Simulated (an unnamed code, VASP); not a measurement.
# TiO2 (Rutile): VASP beside the unnamed code, part 3 of 3

One calculation is typed for both programs; each brings its own data sets. How far apart do they land? The cell is taken from a series of runs on this material, whose earlier steps may have relaxed, scaled, displaced or heated it; both programs get it as it stands.

VASP 6.6.1 and the unnamed code.

So far: The starting structure; VASP: zone-centre phonons, LDA.

### Step 3. The unnamed code: zone-centre phonons, LDA

Level of this step: the unnamed code beside VASP: Kohn-Sham DFT, plane waves, LDA (unnamed code).

The unnamed code runs on its PAW soft_1 files.

The same cell, functional (in two slightly different forms) and mesh now go to the unnamed code, which takes its cutoff from its data sets.

input.yaml

```yaml
crystal:
  lattice:
    - [4.512272828, 0.0, 0.0]
    - [0.0, 4.512272828, 0.0]
    - [0.0, 0.0, 2.9057875978]
  atoms:
    - { symbol: O, position: [0.3033308926, 0.3033308926, 0.0] }
    - { symbol: O, position: [0.1966691074, 0.8033308926, 0.5] }
    - { symbol: O, position: [0.6966691074, 0.6966691074, 0.0] }
    - { symbol: O, position: [0.8033308926, 0.1966691074, 0.5] }
    - { symbol: Ti, position: [0.0, 0.0, 0.0] }
    - { symbol: Ti, position: [0.5, 0.5, 0.5] }
kpoints:
  mp_grid: { grid: [8, 8, 12] }
hamiltonian:
  xc: lda
  pseudopotentials: { kind: paw, paw: { folder: soft_1 }, xc_functional: pbe }
scf:
  occupations: { method: fixed }
output:
  eigenvalues: true
phonons:
  method: dfpt
  dielectric: true
  rigid_motions: translations
```

On the command line:

```
> dft run input.yaml --threads 8 --pin off --max-ram 16384MiB --backend cpu --events-out ev --progress --plain --runs-dir out
```

Numbers of over 12 decimals in the logs are rounded to 6 here.

The log of the run:

```text
Engine: dft, aarch64-unknown-linux-gnu
Pseudopotentials: kind: paw
Pseudopotential: O, paw, valence charge 6, recommended cutoff 420 eV (normal), soft_1/O.paw
Pseudopotential: Ti, paw, valence charge 12, recommended cutoff 420 eV (normal), soft_1/Ti.paw
Functional definition: SPW92
  exchange = slater_x
  correlation = pw_c
Crystal: 6 atoms, lattice volume = 59.164 Å³
Basis set: ecut = 420 eV, 1161 PW (Γ), exchange–correlation on 64×64×40 points (8 copies of the dense FFT grid, shifted against one another)
Bands: 30, of which v1, the nominal top of the filled ones, is band 24 counted from 1 (23 counted from 0)
Symmetry: 16 space group operations
k-points: 388 of 768 (irreducible under 1 space group operation, time reversal used)
Non-local potential: O, projectors of the file, l = 0: 2, l = 1: 2, l = 2: 1
Non-local potential: Ti, projectors of the file, l = 0: 3, l = 1: 2, l = 2: 3, l = 3: 1
PAW form: soft (Blöchl's): semilocal exchange-correlation on the pseudo side does not see the compensation charge
PAW frozen core: O, regenerated for the run's functional, and the local potential with it (the file was generated under x = pbe(κ = 0.804, μ = 0.219515), c = pbe(β = 0.066725))
PAW frozen core: Ti, regenerated for the run's functional, and the local potential with it (the file was generated under x = pbe(κ = 0.804, μ = 0.219515), c = pbe(β = 0.066725))
PAW one-centre angular grid: O, 110 points (default); XC on 64 Gauss nodes
PAW one-centre angular grid: Ti, 590 points (default); XC on 64 Gauss nodes
Initial density: superposition of atomic densities (chi_scale 0.1, normalization cell, long waves kept (reshape's long-wave potential 0.00 eV rms))
Initial wavefunctions: pseudopotential atomic-orbital guess
Functional: x = slater, c = lda
SCF iter   1: F=—  HF=-7130.778593 eV  |F-HF|=—  |Δ(HF+E_count)|=         —  Δρ=6.03e-2  dr2=2.00e0  ethr=3.10e-3  ⟨swp⟩=3.9  Hψ=37178  notcnv=0  defer=785
preconditioner: auto → Resta (q_TF=auto, 2.635 Å⁻¹)  ε∞=8.7  [insulator: Δε(μ)=2.020 eV  Ē_g=9.866 eV  n_scr=18 (ndim 8)  ℏωp=27.3 eV  f_vac=0.000  ε∞_Penn≈8.7]
SCF iter   2: F=—  HF=-7130.548090 eV  |F-HF|=—  |Δ(HF+E_count)|=   2.31e-1  Δρ=3.48e-2  dr2=6.03e-1  ethr=3.10e-3  ⟨swp⟩=2.6  Hψ=21242  notcnv=0  defer=642
SCF iter   3: F=—  HF=-7130.456106 eV  |F-HF|=—  |Δ(HF+E_count)|=   9.20e-2  Δρ=2.05e-2  dr2=2.59e-1  ethr=1.26e-3  ⟨swp⟩=2.0  Hψ=17283  notcnv=0  defer=725
SCF iter   4: F=—  HF=-7130.399687 eV  |F-HF|=—  |Δ(HF+E_count)|=   5.64e-2  Δρ=4.07e-3  dr2=1.08e-2  ethr=5.40e-4  ⟨swp⟩=2.0  Hψ=18723  notcnv=0  defer=894
SCF iter   5: F=—  HF=-7130.399350 eV  |F-HF|=—  |Δ(HF+E_count)|=   3.37e-4  Δρ=1.30e-3  dr2=1.13e-3  ethr=2.25e-5  ⟨swp⟩=2.4  Hψ=15948  notcnv=0  defer=1552
SCF iter   6: F=—  HF=-7130.399370 eV  |F-HF|=—  |Δ(HF+E_count)|=   2.05e-5  Δρ=2.41e-4  dr2=2.49e-5  ethr=2.35e-6  ⟨swp⟩=2.0  Hψ=16401  notcnv=0  defer=1496
SCF iter   7: F=—  HF=-7130.399375 eV  |F-HF|=—  |Δ(HF+E_count)|=   4.56e-6  Δρ=3.40e-5  dr2=6.36e-7  ethr=5.18e-8  ⟨swp⟩=2.1  Hψ=15952  notcnv=0  defer=577
SCF iter   8: F=—  HF=-7130.399374 eV  |F-HF|=—  |Δ(HF+E_count)|=   1.37e-6  Δρ=6.23e-6  dr2=1.98e-8  ethr=1.32e-9  ⟨swp⟩=2.5  Hψ=19152  notcnv=0  defer=577
SCF iter   9: F=—  HF=-7130.399374 eV  |F-HF|=—  |Δ(HF+E_count)|=  8.69e-10  Δρ=1.30e-6  dr2=8.74e-10  ethr=4.13e-11  ⟨swp⟩=2.3  Hψ=16650  notcnv=0  defer=576
SCF iter  10: F=-7130.399374 eV  HF=-7130.399374 eV  |F-HF|=1.73e-11  |Δ(HF+E_count)|=  8.09e-11  Δρ=2.15e-7  dr2=2.34e-11  ethr=1.00e-12  ⟨swp⟩=10.8  Hψ=63283  notcnv=0
SCF 1 converged in 10 iterations: F = -7130.399374 eV  dr2 = 2.34e-11
  greatest PAW one-centre occupation: 0.998 electrons in one spin orbital (limit 2), on the Ti atom at site 5 (counted from 0), in its partial waves of l = 0
DFPT response loops at Γ: preconditioner auto → Resta (q_TF=auto, 2.635 Å⁻¹)  ε∞=5.7 (no band partly filled); β = 1.00, the filter's whole step (`scf.mixing.beta` (0.50) is not read by the response loops at its default; to damp them type it under 1.00, their step now; it binds the ground state too); Broyden in place of MSR1
── the response to a field inside a basis, on 8×8×12 k-points: an SCF that follows is theirs, and a resumed run solves both again ──
Bands: 25, of which v1, the nominal top of the filled ones, is band 24 counted from 1 (23 counted from 0)
k-points: 60 of 768
Initial density: handed on by an earlier stage of this run
Initial wavefunctions: pseudopotential atomic-orbital guess (no wavefunctions were taken with the density)
Eigensolver: Dense (60 Hₖ)
SCF iter   1: F=—  HF=-7130.392368 eV  |F-HF|=—  |Δ(HF+E_count)|=         —  Δρ=4.71e-4  dr2=2.50e-5  ethr=1.00e-1
preconditioner: auto → Resta (q_TF=auto, 2.635 Å⁻¹)  ε∞=10.6  [insulator: Δε(μ)=1.994 eV  Ē_g=8.834 eV  n_scr=18 (ndim 8)  ℏωp=27.3 eV  f_vac=0.004  ε∞_Penn≈10.6]
SCF iter   2: F=—  HF=-7130.392362 eV  |F-HF|=—  |Δ(HF+E_count)|=   6.53e-6  Δρ=2.14e-4  dr2=1.14e-5  ethr=5.22e-8
SCF iter   3: F=—  HF=-7130.392360 eV  |F-HF|=—  |Δ(HF+E_count)|=   1.81e-6  Δρ=1.11e-4  dr2=1.50e-6  ethr=2.37e-8
SCF iter   4: F=-7130.392359 eV  HF=-7130.392359 eV  |F-HF|=1.95e-8  |Δ(HF+E_count)|=   4.04e-7  Δρ=1.20e-5  dr2=5.11e-8  ethr=3.12e-9
SCF 1 converged in 4 iterations: F = -7130.392359 eV  dr2 = 5.11e-8
DFPT response loops at Γ: preconditioner auto → Resta (q_TF=auto, 2.635 Å⁻¹)  ε∞=5.5 (no band partly filled); β = 1.00, the filter's whole step (`scf.mixing.beta` (0.50) is not read by the response loops at its default; to damp them type it under 1.00, their step now; it binds the ground state too); Broyden in place of MSR1
SCF converged after 10 iterations
Free energy (F): -7130.399374 eV
Harris-Foulkes:  -7130.399374 eV  (|F-HF|=1.73e-11)
Internal energy: -7130.399374 eV  (E = F + TS)
E sigma→0 (E₀):  -7130.399374 eV
Fermi energy:    9.516743 eV
--- Per-component energies (eV) ---
  E_band       = -367.988792
  E_kinetic    = 1233.233390
  E_local      = -3107.575201  (includes V_loc(G=0)·N_el)
  E_nonlocal   = 340.925642
  E_hartree    = 1170.986640
  E_xc         = -514.594189
  E_vxc        = -655.738436  (∫ρ·V_xc dr)
  E_paw        = -2590.751483  (= ΣΔE_a)
  E_vpaw       = -520.810663  (= ΣTr[D̂ρ^β])
  E_aug_tail   = 0.003095  (compensation charges beyond the density's cutoff)
  E_ewald      = -3663.666855
  E_core_change = 1.039587  (= ΣΔE_core)
  E_smearing   = -0.000000  (= −TS)
  E_closure    = -0.000000  (closes the sum)
  Σ components = -7130.399374   (vs F -7130.399374, Δ=0.00e0)
--- Band table (eV; the first three rows and the last of 388) ---
  k-point 0: bands = [... 20 lower, 8.8144, 9.0425, 9.0425, 9.5167, 11.3959, 11.6825, 11.9791, 12.1116, ... 2 higher]
  k-point 1: bands = [... 20 lower, 8.4824, 8.8874, 8.8874, 9.4775, 11.6095, 11.7702, 11.9279, 12.2130, ... 2 higher]
  k-point 2: bands = [... 20 lower, 7.7461, 8.4799, 8.4799, 9.3186, 11.8318, 11.9575, 12.0430, 12.4730, ... 2 higher]
  k-point 387: bands = [... 20 lower, 8.0744, 8.0744, 8.8413, 8.8413, 12.2241, 12.2241, 12.8445, 12.8445, ... 2 higher]
--- Phonons (Γ-DFPT): 4 representative perturbations + reference, on 388 of 768 k-points (Σ response iterations 13) ---
  k mesh reduced under 1 symmetry operation, with k and −k counted as one. Each operation leaves every solved perturbation unchanged. A smaller set is not considered because the run solves the response to a homogeneous field
  ASR residual: 8.100e-5 → 0.000e0 eV/Å²; symmetrization residual: 6.707e-6 eV/Å²
  ASR residual per site (eV/Å²): 8.10e-5 8.10e-5 8.10e-5 8.10e-5 4.53e-5 4.53e-5
  Γ frequencies (cm⁻¹): 0.00 0.00 0.00 110.29 116.82 154.36 154.36 167.85 400.19 400.19 411.72 422.04 479.07 479.07 495.96 495.96 632.19 843.43
  ε∞ (high-frequency dielectric tensor):
        7.505747     0.000000     0.000000
        0.000000     7.505747     0.000000
        0.000000     0.000000     8.724858
  ε⁰ (static dielectric tensor: ions relaxed, cell fixed):
      135.280517     0.000000    -0.000000
        0.000000   135.280517     0.000000
       -0.000000     0.000000   185.891769
  ε⁰ − ε∞ (ionic part):
      127.774769     0.000000    -0.000000
        0.000000   127.774769     0.000000
       -0.000000     0.000000   177.166910
  softest optical mode at Γ: 110.29 cm⁻¹; the repairs (sum rule, projections) moved no ω² at Γ by more than (1.94 cm⁻¹)²
  Born effective charges Z* (e; rows j = field, columns β = displacement):
    site 0:
        -3.19273   -1.82239    0.00000
        -1.82239   -3.19273    0.00000
         0.00000    0.00000   -3.79311
    site 1:
        -3.19273    1.82239    0.00000
         1.82239   -3.19273    0.00000
         0.00000    0.00000   -3.79311
    site 2:
        -3.19273   -1.82239    0.00000
        -1.82239   -3.19273    0.00000
         0.00000    0.00000   -3.79311
    site 3:
        -3.19273    1.82239    0.00000
         1.82239   -3.19273    0.00000
         0.00000    0.00000   -3.79311
    site 4:
         6.38546    1.00624    0.00000
         1.00624    6.38546    0.00000
         0.00000    0.00000    7.58622
    site 5:
[...]
Z* charge neutrality: 2.819e-3 e pre-enforcement
  solved inside a basis spanned on kpoints, on 8×8×12 k-points, its susceptibility summed on 10×10×16: ε∞ is read to err by 2.6e-2, Z* by 2.6e-2 e (field_mesh: kpoints solves on kpoints); Z* is corrected for what the basis lacks
  optical modes at Γ without the LO–TO term, one row a degenerate level:
      ω (cm⁻¹)  modes    IR ((D/Å)²/amu)
[...]
optical modes at Γ + LO–TO along q̂ = [1.0000, 0.0000, 0.0000]:
      ω (cm⁻¹)  modes    IR ((D/Å)²/amu)
[...]
optical modes at Γ + LO–TO along q̂ = [0.0000, 1.0000, 0.0000]:
      ω (cm⁻¹)  modes    IR ((D/Å)²/amu)
[...]
optical modes at Γ + LO–TO along q̂ = [0.0000, 0.0000, 1.0000]:
      ω (cm⁻¹)  modes    IR ((D/Å)²/amu)
[...]
400.19      2            24.7019
        411.72      1             0.0000
        422.04      1             0.0000
        479.07      2             0.0000
        495.96      2            51.5204
        632.19      1             0.0000
        774.79      1           138.4653
        843.43      1             0.0000
```

Wall time 2.5 min (8 threads of Arm Neoverse N1, shared host); peak memory 3.1 GiB.

### Step 4. Differences

Known differences besides the potentials themselves: fixed occupations in the unnamed code, narrow Gaussian smearing in VASP; VASP's response is taken on the typed mesh, the unnamed code refines its own for the field response alone; the cutoff is 420 eV in the unnamed code and 600 eV in VASP; VASP's log shows a relativistic correction to its local exchange, the unnamed code's none. Total energies have different zeros and are not compared.

Compared:

```
                                     quantity  unnamed  VASP  difference
                                        ε∞ xx    7.51   7.56     -0.68 %
                                        ε∞ yy    7.51   7.56     -0.68 %
                                        ε∞ zz    8.72   8.79     -0.80 %
 Born charge of O1 (mean of the diagonal) (e)   -3.39  -3.40       +0.01
Born charge of Ti5 (mean of the diagonal) (e)    6.79   6.80       -0.02
                        optical mode 1 (cm⁻¹)   110.3  113.2     -2.55 %
                        optical mode 2 (cm⁻¹)   116.8  121.1     -3.54 %
                   optical mode 3 to 4 (cm⁻¹)   154.4  170.0     -9.19 %
                        optical mode 5 (cm⁻¹)   167.8  190.9    -12.09 %
                   optical mode 6 to 7 (cm⁻¹)   400.2  406.1     -1.46 %
                        optical mode 8 (cm⁻¹)   411.7  419.7     -1.91 %
                        optical mode 9 (cm⁻¹)   422.0  421.3     +0.17 %
                 optical mode 10 to 11 (cm⁻¹)   479.1  482.7     -0.74 %
                 optical mode 12 to 13 (cm⁻¹)   496.0  502.6     -1.32 %
                       optical mode 14 (cm⁻¹)   632.2  638.0     -0.91 %
                       optical mode 15 (cm⁻¹)   843.4  845.6     -0.26 %
```

Modes are paired by rising frequency, not by their patterns, so a pair may set unlike modes beside each other; they are those without the splitting of longitudinal modes.

### Step 5. Outcome

* r.m.s. difference of the optical zone-centre modes, each program's sorted by frequency (zone-centre phonons, LDA): 9.4 cm⁻¹
* difference in optical mode 5 (zone-centre phonons, LDA): -12.1 %

What this shows: The r.m.s. difference of the optical zone-centre modes, each program's sorted by frequency is 9.4 cm⁻¹ (zone-centre phonons, LDA). Among the rows given in per cent, the largest difference of the zone-centre phonons, LDA pair is in optical mode 5, -12.1 %. What causes the difference of the zone-centre phonons, LDA pair stays open here. Such differences can come from data sets, numerical settings and the points named under the comparisons, not from the functional's error against experiment.

[Lines on the potential files, build, host, timing and source positions are cut from VASP's logs without a mark.]

[Logs are printed without paths, hosts, clocks, repeated set-up lines and the standing remarks that a program may print on its own settings, such as how far it seeks lower states.]

[Hosts, paths, dates, database ids (printed as entryN), source tags and the programs' standing remarks are cut or masked in the printed files.]

[VASP runs that did not converge can be left out without a line of their own.]
